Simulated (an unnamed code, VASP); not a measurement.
# WN2 in two plane-wave programs, part 2 of 2

Aim: how closely do two programs agree when they are given the same cell, functional and k mesh?  The cell comes out of the VASP series on this material, whose earlier steps may have relaxed, scaled or displaced it; both programs get it as it stands.

VASP 6.6.1 and the unnamed code.

So far: The starting structure; VASP: zone-centre phonons, LDA.

### Step 2. VASP: zone-centre phonons, LDA (continued)

Level of this step: LDA, no spin polarisation; plane waves and PAW (W, N) (VASP).

Numbers of over 12 decimals in the logs are rounded to 6 here.

From OUTCAR (step 2):

```text
ion  position               nearest neighbor table
   1  0.667  0.333  0.500-   2 2.09   3 2.09   2 2.09   3 2.09   2 2.09   3 2.09
   2  0.000  0.000  0.819-   3 1.41   1 2.09   1 2.09   1 2.09
   3  0.000  0.000  0.181-   2 1.41   1 2.09   1 2.09   1 2.09

  LATTYP: Found a hexagonal cell.
 ALAT       =     2.9164120520
 C/A-ratio  =     1.3376398569

 Subroutine GETGRP returns: Found 12 space group operations
 (whereof 12 operations were pure point group operations)

The static configuration has the point symmetry D_3h.

 Found    180 irreducible k-points:

   k-points           NKPTS =    180   k-points in BZ     NKDIM =    180   number of bands    NBANDS=     14

   dimension x,y,z NGX =    24 NGY =   24 NGZ =   30
   dimension x,y,z NGXF=    48 NGYF=   48 NGZF=   60

   ENCUT  =  520.0 eV  38.22 Ry    6.18 a.u.   5.42  5.42  7.25*2*pi/ulx,y,z

   NELECT =      16.0000    total number of electrons

 k-points in reciprocal lattice and weights: Automatic mesh
   0.00000000  0.00000000  0.00000000       0.000
   0.06250000 -0.00000000  0.00000000       0.002
   0.12500000 -0.00000000  0.00000000       0.002
   0.18750000 -0.00000000  0.00000000       0.002
   0.25000000 -0.00000000  0.00000000       0.002
   0.31250000 -0.00000000  0.00000000       0.002
   0.37500000 -0.00000000  0.00000000       0.002
   0.43750000 -0.00000000  0.00000000       0.002
   0.50000000 -0.00000000  0.00000000       0.001
[...]
0.37500000  0.25000000  0.50000000       0.002
   0.31250000  0.31250000  0.50000000       0.002

 average (electrostatic) potential at core
       1 -38.8229       2 -62.2077       3 -62.2077

  Total       -2.0628241     -2.0628241     -2.1965022      0.0000000     -0.0000000      0.0000000
  in kB     -115.0154782   -115.0154782   -122.4688764      0.0000000     -0.0000000      0.0000000
  external PRESSURE =    -117.4999443 kB  Pullay stress =       0.0000000 kB

  energy-cutoff  :      520.00
  volume of cell :       28.74
      direct lattice vectors                 reciprocal lattice vectors
     2.916412052  0.000000000  0.000000000     0.342887076  0.197965945  0.000000000
    -1.458206026  2.525686925  0.000000000     0.000000000  0.395931891  0.000000000
     0.000000000  0.000000000  3.901109000     0.000000000  0.000000000  0.256337365

 POSITION                                       TOTAL-FORCE (eV/Angst)
 -----------------------------------------------------------------------------------
      1.45821      0.84190      1.95055        -0.000000      0.000000      0.000000
      0.00000      0.00000      3.19379         0.000000     -0.000000     -0.000268
      0.00000      0.00000      0.70732         0.000000     -0.000000      0.000268
 -----------------------------------------------------------------------------------
    total drift:                                0.000000     -0.000000      0.000000

 MACROSCOPIC STATIC DIELECTRIC TENSOR (including local field effects in DFT)
 ------------------------------------------------------
          14.864928     0.000000     0.000000
           0.000000    14.864928    -0.000000
           0.000000    -0.000000    11.030741
 ------------------------------------------------------

 PIEZOELECTRIC TENSOR (including local field effects)  for field in x, y, z        (C/m^2)
          XX          YY          ZZ          XY          YZ          ZX
  --------------------------------------------------------------------------------
  x    -0.00000     0.00000     0.00000     0.76413     0.00000     0.00000
  y     0.76413    -0.76413     0.00000     0.00000     0.00000     0.00000
  z     0.00000     0.00000     0.00000     0.00000     0.00000     0.00000

 BORN EFFECTIVE CHARGES (including local field effects) (in |e|, cummulative output)
 ---------------------------------------------------------------------------------
 ion    1
    1     0.34057     0.00000     0.00000
    2     0.00000     0.34057     0.00000
    3    -0.00000     0.00000    -0.50047
 ion    2
    1    -0.17029     0.00000     0.00000
    2    -0.00000    -0.17029     0.00000
    3     0.00000     0.00000     0.25024
 ion    3
    1    -0.17029     0.00000     0.00000
    2    -0.00000    -0.17029     0.00000
    3    -0.00000    -0.00000     0.25024

 Eigenvectors and eigenvalues of the dynamical matrix
 ----------------------------------------------------

   1 f  =   31.869506 THz   200.242010 2PiTHz 1063.052284 cm-1   131.801626 meV
             X         Y         Z           dx          dy          dz
      1.458206  0.841896  1.950554     0.000000    0.000000    0.000000
      0.000000  0.000000  3.193788    -0.000000    0.000000   -0.707107
      0.000000  0.000000  0.707321     0.000000   -0.000000    0.707107

   2 f  =   22.029199 THz   138.413541 2PiTHz  734.814991 cm-1    91.105407 meV
             X         Y         Z           dx          dy          dz
      1.458206  0.841896  1.950554     0.000000    0.000000    0.363527
      0.000000  0.000000  3.193788    -0.000000    0.000000   -0.658729
      0.000000  0.000000  0.707321     0.000000   -0.000000   -0.658729

   3 f  =   19.188562 THz   120.565291 2PiTHz  640.061534 cm-1    79.357480 meV
             X         Y         Z           dx          dy          dz
      1.458206  0.841896  1.950554     0.000000   -0.000000   -0.000000
      0.000000  0.000000  3.193788    -0.000000    0.707107    0.000000
      0.000000  0.000000  0.707321     0.000000   -0.707107    0.000000

   4 f  =   19.188562 THz   120.565291 2PiTHz  640.061534 cm-1    79.357480 meV
             X         Y         Z           dx          dy          dz
      1.458206  0.841896  1.950554     0.000000   -0.000000   -0.000000
      0.000000  0.000000  3.193788     0.707107    0.000000    0.000000
      0.000000  0.000000  0.707321    -0.707107   -0.000000   -0.000000

   5 f  =   16.653483 THz   104.636923 2PiTHz  555.500415 cm-1    68.873243 meV
             X         Y         Z           dx          dy          dz
      1.458206  0.841896  1.950554    -0.000000    0.363539   -0.000000
      0.000000  0.000000  3.193788     0.000001   -0.658726    0.000000
      0.000000  0.000000  0.707321     0.000001   -0.658726    0.000000

   6 f  =   16.653483 THz   104.636923 2PiTHz  555.500415 cm-1    68.873243 meV
             X         Y         Z           dx          dy          dz
      1.458206  0.841896  1.950554    -0.363539   -0.000000    0.000000
      0.000000  0.000000  3.193788     0.658726    0.000001    0.000000
      0.000000  0.000000  0.707321     0.658726    0.000001    0.000000

   7 f/i=    0.000400 THz     0.002511 2PiTHz    0.013331 cm-1     0.001653 meV
             X         Y         Z           dx          dy          dz
      1.458206  0.841896  1.950554    -0.505914    0.782234    0.000000
      0.000000  0.000000  3.193788    -0.139603    0.215851    0.000000
      0.000000  0.000000  0.707321    -0.139603    0.215851    0.000000

   8 f/i=    0.000400 THz     0.002511 2PiTHz    0.013331 cm-1     0.001653 meV
             X         Y         Z           dx          dy          dz
      1.458206  0.841896  1.950554     0.782234    0.505914    0.000000
      0.000000  0.000000  3.193788     0.215851    0.139603    0.000000
      0.000000  0.000000  0.707321     0.215851    0.139603    0.000000

   9 f/i=    0.000831 THz     0.005221 2PiTHz    0.027716 cm-1     0.003436 meV
             X         Y         Z           dx          dy          dz
      1.458206  0.841896  1.950554    -0.000000   -0.000000    0.931584
      0.000000  0.000000  3.193788    -0.000000   -0.000000    0.257052
      0.000000  0.000000  0.707321    -0.000000   -0.000000    0.257052

 MACROSCOPIC STATIC DIELECTRIC TENSOR IONIC CONTRIBUTION
 ------------------------------------------------------
           0.026490     0.000000    -0.000000
           0.000000     0.026490    -0.000000
          -0.000000    -0.000000     0.032693
 ------------------------------------------------------

 ELASTIC MODULI CONTR FROM IONIC RELAXATION (kBar)
 Direction    XX          YY          ZZ          XY          YZ          ZX
 --------------------------------------------------------------------------------
 XX        -291.4476   -236.6796    234.7269     -0.0000     -0.0000      0.0000
 YY        -236.6796   -291.4476    234.7269      0.0000     -0.0000     -0.0000
 ZZ         234.7269    234.7269   -208.6494      0.0000      0.0000      0.0000
 XY          -0.0000      0.0000      0.0000    -27.3840      0.0000      0.0000
 YZ          -0.0000     -0.0000      0.0000      0.0000   -481.4366     -0.0000
 ZX           0.0000     -0.0000      0.0000      0.0000     -0.0000   -486.0481
 --------------------------------------------------------------------------------

 PIEZOELECTRIC TENSOR IONIC CONTR  for field in x, y, z        (C/m^2)
          XX          YY          ZZ          XY          YZ          ZX
  --------------------------------------------------------------------------------
  x    -0.00000    -0.00000     0.00000    -0.02534    -0.00000     0.00000
  y    -0.02534     0.02534     0.00000    -0.00000     0.00000     0.00000
  z     0.00000     0.00000    -0.00000     0.00000     0.00000    -0.00000
```

This run has no spin polarisation, although W can carry a moment. The dielectric response converges more slowly with the mesh than energies do, so tensor and charges may still move on a finer one. The data set W keeps the semicore shell frozen, which is cheaper and a little less accurate.

### Step 3. The unnamed code: zone-centre phonons, LDA

The unnamed code runs on its default PAW (the set named soft_2) files.

The same cell, functional (in two slightly different forms) and mesh now go to the unnamed code, which takes its cutoff from its data sets.

File input.yaml:

```yaml
crystal:
  lattice:
    - [2.916412052, 0.0, 0.0]
    - [-1.458206026, 2.525686925, 0.0]
    - [0.0, 0.0, 3.901109]
  atoms:
    - { symbol: W, position: [0.666666667, 0.333333333, 0.5] }
    - { symbol: "N", position: [0.0, 0.0, 0.8186871554] }
    - { symbol: "N", position: [0.0, 0.0, 0.1813128446] }
hamiltonian:
  xc: lda
  pseudopotentials: { kind: paw }
kpoints:
  mp_grid: { grid: [16, 16, 10] }
scf:
  occupations: { method: fixed }
phonons:
  method: dfpt
  qpoints: [[0, 0, 0]]
  dielectric: true
  rigid_motions: translations
```

Started as:

```bash
> dft run input.yaml --threads 4 --pin off --max-ram 9216MiB --backend cpu --events-out ev --progress --plain --runs-dir out
```

Output:

```text
Engine: dft, aarch64-unknown-linux-gnu
Pseudopotentials: kind: paw
Pseudopotential: W, paw, valence charge 14, recommended cutoff 420 eV (normal), W.paw
Pseudopotential: N, paw, valence charge 5, recommended cutoff 420 eV (normal), N.paw
Functional definition: SPW92
  exchange = slater_x
  correlation = pw_c
Crystal: 3 atoms, lattice volume = 28.735 Å³
Basis set: ecut = 420 eV, 565 PW (Γ), exchange–correlation on 40×40×54 points (8 copies of the dense FFT grid, shifted against one another)
Bands: 16, of which v1, the nominal top of the filled ones, is band 12 counted from 1 (11 counted from 0)
Symmetry: 12 space group operations
k-points: 690 of 2560 (irreducible under 2 space group operations, time reversal used)
Non-local potential: W, projectors of the file, l = 0: 3, l = 1: 2, l = 2: 2, l = 3: 1
Non-local potential: N, projectors of the file, l = 0: 2, l = 1: 2, l = 2: 1
PAW form: soft (Blöchl's): semilocal exchange-correlation on the pseudo side does not see the compensation charge
PAW frozen core: W, regenerated for the run's functional, and the local potential with it (the file was generated under x = pbe(κ = 0.804, μ = 0.219515), c = pbe(β = 0.066725))
PAW frozen core: N, regenerated for the run's functional, and the local potential with it (the file was generated under x = pbe(κ = 0.804, μ = 0.219515), c = pbe(β = 0.066725))
PAW one-centre angular grid: W, 590 points (default); XC on 64 Gauss nodes
PAW one-centre angular grid: N, 110 points (default); XC on 64 Gauss nodes
Initial density: superposition of atomic densities (neutral atoms: chi_scale 0, normalization atom), corrected by the library's trained network
Initial wavefunctions: pseudopotential atomic-orbital guess
Functional: x = slater, c = lda
SCF iter   1: F=—  HF=-10879.175102 eV  |F-HF|=—  |Δ(HF+E_count)|=         —  Δρ=1.90e-2  dr2=1.05e-1  ethr=1.77e-3  ⟨swp⟩=4.4  Hψ=51517  notcnv=0  defer=1179
preconditioner: auto → none  [insulator: Δε(μ)=1.248 eV  Ē_g=11.713 eV  n_scr=8 (ndim 8)  ℏωp=27.7 eV  f_vac=0.001  ε∞_Penn≈6.6]
SCF iter   2: F=—  HF=-10879.181830 eV  |F-HF|=—  |Δ(HF+E_count)|=   6.73e-3  Δρ=1.74e-2  dr2=1.27e-1  ethr=4.38e-4  ⟨swp⟩=2.3  Hψ=21849  notcnv=0  defer=1336
SCF iter   3: F=—  HF=-10879.154805 eV  |F-HF|=—  |Δ(HF+E_count)|=   2.70e-2  Δρ=5.01e-3  dr2=2.25e-3  ethr=4.38e-4  ⟨swp⟩=2.1  Hψ=16580  notcnv=0  defer=1359
SCF iter   4: F=—  HF=-10879.154496 eV  |F-HF|=—  |Δ(HF+E_count)|=   3.08e-4  Δρ=4.99e-4  dr2=3.93e-5  ethr=9.38e-6  ⟨swp⟩=2.4  Hψ=20484  notcnv=0  defer=1380
SCF iter   5: F=—  HF=-10879.154489 eV  |F-HF|=—  |Δ(HF+E_count)|=   7.07e-6  Δρ=8.99e-5  dr2=5.81e-7  ethr=1.64e-7  ⟨swp⟩=2.0  Hψ=18133  notcnv=0  defer=518
SCF iter   6: F=—  HF=-10879.154489 eV  |F-HF|=—  |Δ(HF+E_count)|=   6.07e-7  Δρ=2.28e-5  dr2=9.99e-8  ethr=2.42e-9  ⟨swp⟩=1.7  Hψ=15898  notcnv=0  defer=18
SCF iter   7: F=—  HF=-10879.154489 eV  |F-HF|=—  |Δ(HF+E_count)|=   2.56e-8  Δρ=1.69e-6  dr2=1.15e-9  ethr=4.16e-10  ⟨swp⟩=2.7  Hψ=17993  notcnv=0  defer=18
SCF iter   8: F=-10879.154489 eV  HF=-10879.154489 eV  |F-HF|=4.37e-11  |Δ(HF+E_count)|=  2.51e-10  Δρ=4.90e-7  dr2=6.07e-11  ethr=1.00e-12  ⟨swp⟩=9.8  Hψ=70492  notcnv=0
SCF 1 converged in 8 iterations: F = -10879.154489 eV  dr2 = 6.07e-11
  greatest PAW one-centre occupation: 1.000 electrons in one spin orbital (limit 2), on the W atom at site 0 (counted from 0), in its partial waves of l = 0
NSCF: frozen V_eff on 2 k-points
DFPT response loops at Γ: preconditioner auto → Resta (q_TF=auto, 2.648 Å⁻¹)  ε∞=7.0 (no band partly filled); β = 1.00, the filter's whole step (`scf.mixing.beta` (0.50) is not read by the response loops at its default; to damp them type it under 1.00, their step now; it binds the ground state too); Broyden in place of MSR1
── the response to a field inside a basis, on 16×16×10 k-points: an SCF that follows is theirs, and a resumed run solves both again ──
Bands: 13, of which v1, the nominal top of the filled ones, is band 12 counted from 1 (11 counted from 0)
k-points: 360 of 2560 (irreducible under 4 space group operations, time reversal used)
Initial density: handed on by an earlier stage of this run
Initial wavefunctions: pseudopotential atomic-orbital guess (no wavefunctions were taken with the density)
Eigensolver: Dense (360 Hₖ)
SCF iter   1: F=—  HF=-10879.159516 eV  |F-HF|=—  |Δ(HF+E_count)|=         —  Δρ=7.62e-4  dr2=2.61e-5  ethr=1.00e-1
preconditioner: auto → none  [insulator: Δε(μ)=1.266 eV  Ē_g=10.153 eV  n_scr=8 (ndim 8)  ℏωp=27.7 eV  f_vac=0.000  ε∞_Penn≈8.4]
SCF iter   2: F=—  HF=-10879.159516 eV  |F-HF|=—  |Δ(HF+E_count)|=   3.44e-7  Δρ=3.91e-4  dr2=1.70e-5  ethr=1.09e-7
SCF iter   3: F=—  HF=-10879.159518 eV  |F-HF|=—  |Δ(HF+E_count)|=   1.96e-6  Δρ=2.56e-4  dr2=1.71e-5  ethr=7.10e-8
SCF iter   4: F=-10879.159515 eV  HF=-10879.159515 eV  |F-HF|=1.17e-8  |Δ(HF+E_count)|=   3.26e-6  Δρ=2.88e-5  dr2=6.99e-8  ethr=7.10e-8
SCF 1 converged in 4 iterations: F = -10879.159515 eV  dr2 = 6.99e-8
DFPT response loops at Γ: preconditioner auto → Resta (q_TF=auto, 2.648 Å⁻¹)  ε∞=6.9 (no band partly filled); β = 1.00, the filter's whole step (`scf.mixing.beta` (0.50) is not read by the response loops at its default; to damp them type it under 1.00, their step now; it binds the ground state too); Broyden in place of MSR1
SCF converged after 8 iterations
Free energy (F): -10879.154489 eV
Harris-Foulkes:  -10879.154489 eV  (|F-HF|=4.37e-11)
Internal energy: -10879.154489 eV  (E = F + TS)
E sigma→0 (E₀):  -10879.154489 eV
Fermi energy:    17.288636 eV
--- Per-component energies (eV) ---
  E_band       = -94.503474
  E_kinetic    = 714.165959
  E_local      = -1069.355134  (includes V_loc(G=0)·N_el)
  E_nonlocal   = 98.440471
  E_hartree    = 361.520887
  E_xc         = -383.881379
  E_vxc        = -390.746958  (∫ρ·V_xc dr)
  E_paw        = -8545.492357  (= ΣΔE_a)
  E_vpaw       = -170.049711  (= ΣTr[D̂ρ^β])
  E_aug_tail   = 0.000136  (compensation charges beyond the density's cutoff)
  E_ewald      = -2054.996313
  E_core_change = 0.443241  (= ΣΔE_core)
  E_smearing   = -0.000000  (= −TS)
  E_closure    = 0.000000  (closes the sum)
  Σ components = -10879.154489   (vs F -10879.154489, Δ=0.00e0)
--- Band table (eV; the first three rows and the last of 690) ---
  k-point 0: bands = [... 8 lower, 11.2544, 15.2439, 15.2439, 16.1308, 18.6392, 18.6392, 20.8685, 21.5864]
  k-point 1: bands = [... 8 lower, 11.3095, 15.0153, 15.0153, 16.0622, 18.8521, 18.8521, 20.8998, 21.5577]
  k-point 2: bands = [... 8 lower, 11.4718, 14.4850, 14.4850, 15.8070, 19.2871, 19.2871, 21.0363, 21.5298]
  k-point 689: bands = [... 8 lower, 11.4353, 12.1910, 15.1219, 16.5249, 18.5256, 21.0727, 21.5308, 22.2937]
--- Phonons (Γ-DFPT): 4 representative perturbations + reference, on 690 of 2560 k-points (Σ response iterations 12) ---
  k mesh reduced under 2 symmetry operations, with k and −k counted as one. Each operation leaves every solved perturbation unchanged. A smaller set is not considered because the run solves the response to a homogeneous field
  ASR residual: 3.352e-4 → 0.000e0 eV/Å²; symmetrization residual: 3.143e-6 eV/Å²
  ASR residual per site (eV/Å²): 3.35e-4 1.86e-4 1.86e-4
  Γ frequencies (cm⁻¹): 0.00 0.00 0.00 544.98 544.98 633.99 633.99 727.53 1047.22
  ε∞ (high-frequency dielectric tensor):
       15.025081     0.000000     0.000000
        0.000000    15.025081     0.000000
        0.000000     0.000000    11.023984
  ε⁰ (static dielectric tensor: ions relaxed, cell fixed):
       15.059197    -0.000000     0.000000
       -0.000000    15.059197     0.000000
        0.000000     0.000000    11.052707
  ε⁰ − ε∞ (ionic part):
        0.034116    -0.000000     0.000000
       -0.000000     0.034116     0.000000
        0.000000     0.000000     0.028723
  softest optical mode at Γ: 544.98 cm⁻¹; the repairs (sum rule, projections) moved no ω² at Γ by more than (2.04 cm⁻¹)²
  Born effective charges Z* (e; rows j = field, columns β = displacement):
    site 0:
         0.37927   -0.00000    0.00000
        -0.00000    0.37927    0.00000
         0.00000    0.00000   -0.46457
    site 1:
        -0.18963    0.00000    0.00000
         0.00000   -0.18963    0.00000
         0.00000   -0.00000    0.23228
    site 2:
        -0.18963    0.00000   -0.00000
         0.00000   -0.18963   -0.00000
        -0.00000    0.00000    0.23228
  Z* charge neutrality: 3.067e-3 e pre-enforcement
  solved inside a basis spanned on kpoints, on 16×16×10 k-points, its susceptibility summed on 22×22×14: ε∞ is read to err by 4.8e-2, Z* by 1.9e-2 e (field_mesh: kpoints solves on kpoints); Z* is corrected for what the basis lacks
  optical modes at Γ without the LO–TO term, one row a degenerate level:
      ω (cm⁻¹)  modes    IR ((D/Å)²/amu)
        544.98      2             0.2730
        633.99      2             0.0000
        727.53      1             0.2048
       1047.22      1             0.0000
  optical modes at Γ + LO–TO along q̂ = [1.0000, 0.0000, 0.0000]:
      ω (cm⁻¹)  modes    IR ((D/Å)²/amu)
        544.98      1             0.1365
        545.60      1             0.1365
[...]
optical modes at Γ + LO–TO along q̂ = [0.0000, 1.0000, 0.0000]:
      ω (cm⁻¹)  modes    IR ((D/Å)²/amu)
[...]
545.60      1             0.1365
        633.99      2             0.0000
        727.53      1             0.2048
       1047.22      1             0.0000
  optical modes at Γ + LO–TO along q̂ = [0.0000, 0.0000, 1.0000]:
      ω (cm⁻¹)  modes    IR ((D/Å)²/amu)
        544.98      2             0.2730
        633.99      2             0.0000
        728.48      1             0.2048
       1047.22      1             0.0000
--- Phonons (arbitrary-q DFPT): 1 explicit q-point ---
  q = [0, 0, 0] (of the zone-centre solve; hermiticity 1.28e-7, symmetrization 1.02e-8): 0.00 0.00 0.00 544.98 544.98 633.99 633.99 727.53 1047.22
  sum rule: each row above includes the acoustic sum rule's correction from the zone centre's row sums; it moved no ω² by more than (1.90 cm⁻¹)²
```

Wall time 82 s (4 threads of Arm Neoverse V2, shared host); peak memory 1.5 GiB.

### Step 4. Differences

Known differences besides the PAW data sets themselves: the two LDA forms differ slightly; the data sets hold 24 valence electrons in the unnamed code (default PAW (the set named soft_2) files) and 16 in VASP; the cutoff is 420 eV in the unnamed code and 520 eV in VASP; the unnamed code makes its cores anew for this functional, VASP keeps those of its LDA data sets. Total energies have different zeros and are not compared.

Both answers:

| quantity | unnamed code | VASP | difference |
| --- | --- | --- | --- |
| ε∞ xx | 15.03 | 14.86 | +1.08 % |
| ε∞ yy | 15.03 | 14.86 | +1.08 % |
| ε∞ zz | 11.02 | 11.03 | -0.06 % |
| Born charge of W1 (mean of the diagonal) (e) | 0.10 | 0.06 | +0.04 |
| Born charge of N2 (mean of the diagonal) (e) | -0.05 | -0.03 | -0.02 |
| mode 4 to 5 (cm⁻¹) | 545.0 | 555.5 | -1.89 % |
| mode 6 to 7 (cm⁻¹) | 634.0 | 640.1 | -0.95 % |
| mode 8 (cm⁻¹) | 727.5 | 734.8 | -0.99 % |
| mode 9 (cm⁻¹) | 1047.2 | 1063.1 | -1.49 % |

### Step 5. Outcome

```yaml
difference_in_mode_4_to_5_zone_centre_phonons_lda: -1.9 %
```

**Reading.** The difference in mode 4 to 5 is -1.9 % (zone-centre phonons, LDA), within the 3 % picked in this series as the mark of a large difference. Differences of this kind measure data sets and numerical settings, not the functional's error against experiment.

[Lines on the potential files, build, host, timing and source positions are cut from VASP's logs without a mark.]

[Logs are printed without paths, hosts, clocks, repeated set-up lines and the standing remarks that a program may print on its own settings, such as how far it seeks lower states.]

[Hosts, paths, dates, database ids (printed as entryN), source tags and the programs' standing remarks are cut or masked in the printed files.]
